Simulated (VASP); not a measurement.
# GaNi (Pm-3m) in VASP: a series of runs, part 2 of 2

VASP 6.6.1. Earlier steps stand in the parts before.

### Step 3. Relaxation of cell and atoms, PBE

Input file INCAR:

```
PREC     = Accurate       # precision mode
ENCUT    = 600            # plane-wave cutoff, eV
EDIFF    = 1E-6           # SCF threshold, eV
ISMEAR   = 0              # smearing method
SIGMA    = 0.1            # smearing width, eV
LREAL    = F              # projectors in reciprocal space
LASPH    = T              # aspherical terms in the spheres
NELM     = 100            # most SCF steps
ALGO     = Normal         # electronic algorithm
ISIF     = 3              # what is computed and relaxed
LWAVE    = F              # write WAVECAR
LCHARG   = F              # write CHGCAR
GGA      = PE             # functional
IBRION   = 2              # ionic algorithm
NSW      = 70             # ionic steps
EDIFFG   = -0.02          # ionic threshold
```

Input file KPOINTS:

```
Automatic mesh
0
Gamma
  18 18 18
```

Input file POSCAR:

```
GaNi
1.0
    2.9195078558      0.0000000000      0.0000000000
    0.0000000000      2.9195078558      0.0000000000
    0.0000000000      0.0000000000      2.9195078558
Ga Ni
1 1
Direct
    0.0000000000      0.0000000000      0.0000000000
    0.5000000000      0.5000000000      0.5000000000
```

Potentials or basis: VASP PAW PBE potentials, release 64 (Ga_d, Ni).

Command:

```bash
$ cat potpaw_PBE.64/Ga_d/POTCAR potpaw_PBE.64/Ni/POTCAR > POTCAR
$ mpirun -np 1 vasp_std > vasp.out
```

OUTCAR:

```text
PREC = Accurate
   ENCUT = 600
   EDIFF = 1E-6
   ISMEAR = 0
   LREAL = F
   LASPH = T
   NELM = 100
   ISIF = 3
   GGA = PE
   IBRION = 2
   NSW = 70
   EDIFFG = -0.02

 ion  position               nearest neighbor table
   1  0.000  0.000  0.000-   2 2.53   2 2.53   2 2.53   2 2.53   2 2.53   2 2.53   2 2.53   2 2.53

   2  0.500  0.500  0.500-   1 2.53   1 2.53   1 2.53   1 2.53   1 2.53   1 2.53   1 2.53   1 2.53

  LATTYP: Found a simple cubic cell.
 ALAT       =     2.9195078558

  Lattice vectors:

 A1 = (   2.9195078558,   0.0000000000,   0.0000000000)
 A2 = (   0.0000000000,   2.9195078558,   0.0000000000)
 A3 = (   0.0000000000,   0.0000000000,   2.9195078558)

Analysis of symmetry for initial positions (statically):
=====================================================================
 Subroutine PRICEL returns:
 Original cell was already a primitive cell.

 Routine SETGRP: Setting up the symmetry group for a
 simple cubic supercell.

 Subroutine GETGRP returns: Found 48 space group operations
 (whereof 48 operations were pure point group operations)
 out of a pool of 48 trial point group operations.

[... 182 lines left out ...]
      9       7.6835      2.00000
     10       7.6835      2.00000
     11       7.6835      2.00000
     12      13.8797      0.00000
     13      13.8797      0.00000
     14      13.8797      0.00000
[... 401 lines left out ...]
      2      -6.0202      2.00000
      3      -5.9937      2.00000
      4      -5.9717      2.00000
      5      -5.9025      2.00000
      6      -0.6529      2.00000
      7       4.7643      2.00000
      8       6.4306      2.00000
      9       6.9882      2.00000
     10       7.0907      2.00000
     11       7.6333      2.00000
     12       8.8045      1.99922
     13      14.6909      0.00000
     14      16.9683      0.00000
     15      20.3488      0.00000

 [... further k-points ...]

------------------------ aborting loop because EDIFF is reached ----------------------------------------

  FORCE on cell =-STRESS in cart. coord.  units (eV):
  Direction    XX          YY          ZZ          XY          YZ          ZX
  --------------------------------------------------------------------------------------
  -------------------------------------------------------------------------------------
  Total        0.0028690      0.0028690      0.0028690     -0.0000000      0.0000000     -0.0000000
  in kB        0.1847216      0.1847216      0.1847216     -0.0000000      0.0000000     -0.0000000
  external PRESSURE =       0.1847216 kB  Pullay stress =       0.0000000 kB

 VOLUME and BASIS-vectors are now :
 -----------------------------------------------------------------------------
  energy-cutoff  :      600.00
  volume of cell :       24.88
      direct lattice vectors                 reciprocal lattice vectors
     2.919507856  0.000000000  0.000000000     0.342523483  0.000000000  0.000000000
     0.000000000  2.919507856  0.000000000     0.000000000  0.342523483  0.000000000
     0.000000000  0.000000000  2.919507856     0.000000000  0.000000000  0.342523483

 POSITION                                       TOTAL-FORCE (eV/Angst)
 -----------------------------------------------------------------------------------
      0.00000      0.00000      0.00000         0.000000      0.000000      0.000000
      1.45975      1.45975      1.45975         0.000000      0.000000      0.000000
 -----------------------------------------------------------------------------------
    total drift:                                0.000000      0.000000     -0.000000

  FREE ENERGIE OF THE ION-ELECTRON SYSTEM (eV)
  ---------------------------------------------------
  free  energy   TOTEN  =        -9.1037665655 eV

  energy  without entropy=       -9.0990758323  energy(sigma->0) =       -9.10142120

 reached required accuracy - stopping structural energy minimisation
```

CONTCAR:

```text
GaNi
   1.00000000000000
     2.9195078558000001    0.0000000000000000    0.0000000000000000
     0.0000000000000000    2.9195078558000001    0.0000000000000000
     0.0000000000000000    0.0000000000000000    2.9195078558000001
  Ga              Ni
     1     1
Direct
     0.0000000000000000    0.0000000000000000    0.0000000000000000
     0.5000000000000000    0.5000000000000000    0.5000000000000000

  0.00000000E+00  0.00000000E+00  0.00000000E+00
  0.00000000E+00  0.00000000E+00  0.00000000E+00
```

It took 25 s on 1 thread of Intel Xeon 6975P-C (Granite Rapids), shared host; peak memory 0.23 GiB.

What came out:

| Item | Value |
| --- | --- |
| Free energy | -9.1038 eV |
| Pressure after relaxing | 0.0 GPa |
| Band gap on the k mesh | none (metal or under the smearing width) |

Final structure:
```yaml
crystal:
  lattice:
    - [2.91951, 0.00000, 0.00000]
    - [0.00000, 2.91951, 0.00000]
    - [0.00000, 0.00000, 2.91951]
  atoms:
    - { symbol: Ga, position: [0.00000, 0.00000, 0.00000] }
    - { symbol: Ni, position: [0.50000, 0.50000, 0.50000] }
```

Caveat: the relaxation stopped at its first step, so nothing moved. Spin polarisation is off, so any magnetic state and its effect on volume and gap are missing.

### Step 4. Single point, PBE, collinear spin, typed start

This run uses another cell than the first one, of 12.02 Å³/atom, 0.967 times its volume.

Input file INCAR:

```
PREC = Accurate ; ENCUT = 520
EDIFF = 1E-6 ; ISMEAR = 0
SIGMA = 0.1 ; LREAL = F
LASPH = T ; NELM = 150
ALGO = Normal ; ISIF = 2
LWAVE = F ; LCHARG = F
ISPIN = 2 ; MAGMOM = 0 2
LORBIT = 11 ; LMAXMIX = 4
GGA = PE ; NBANDS = 22
```

Input file KPOINTS:

```
Automatic mesh
0
Gamma
  6 6 6
```

Input file POSCAR:

```
GaNi
1.0
    2.8860000000      0.0000000000      0.0000000000
    0.0000000000      2.8860000000      0.0000000000
    0.0000000000      0.0000000000      2.8860000000
Ga Ni
1 1
Direct
    0.0000000000      0.0000000000      0.0000000000
    0.5000000000      0.5000000000      0.5000000000
```

Command:

```bash
$ cat potpaw_PBE.64/Ga_d/POTCAR potpaw_PBE.64/Ni/POTCAR > POTCAR
$ mpirun -np 1 vasp_std > vasp.out
```

Run time: 12 s. Hardware: 1 thread of Intel Xeon 6975P-C (Granite Rapids), shared host; peak memory 0.15 GiB.

The run converged. Its results:

```yaml
Free_energy: -9.0647 eV
Pressure: 6.2 GPa
Band_gap_on_the_k_mesh: none (metal or under the smearing width)
Net_moment: 0.00 μB per cell
Valence_electrons_inside_the_program's_atomic_spheres: Ga 11.75; Ni 9.41
```

Levels at points of the mesh, in eV from the Fermi level:
Spin up:
| k point | band 9 | band 10 | band 11 | band 12 | band 13 | band 14 |
| --- | --- | --- | --- | --- | --- | --- |
| (0.00, 0.00, 0.00) | -1.39 | -1.39 | -1.39 | 5.01 | 5.01 | 5.01 |
| (0.50, 0.00, 0.00) | -2.22 | -2.22 | -1.38 | -0.61 | 10.28 | 10.28 |
| (0.50, 0.50, 0.00) | -2.82 | -1.79 | -1.79 | -0.93 | 1.50 | 2.38 |
| (0.50, 0.50, 0.50) | -0.90 | -0.90 | 0.61 | 3.55 | 3.55 | 3.55 |
Spin down:
| k point | band 9 | band 10 | band 11 | band 12 | band 13 | band 14 |
| --- | --- | --- | --- | --- | --- | --- |
| (0.00, 0.00, 0.00) | -1.39 | -1.39 | -1.39 | 5.01 | 5.01 | 5.01 |
| (0.50, 0.00, 0.00) | -2.22 | -2.22 | -1.38 | -0.60 | 10.28 | 10.28 |
| (0.50, 0.50, 0.00) | -2.82 | -1.79 | -1.79 | -0.93 | 1.50 | 2.39 |
| (0.50, 0.50, 0.50) | -0.90 | -0.90 | 0.61 | 3.55 | 3.55 | 3.55 |

Caveat: the k mesh is coarse (spacing up to 0.36 Å⁻¹), so the values aren't converged; the starting moments collapsed, and a magnetic state may lie lower.
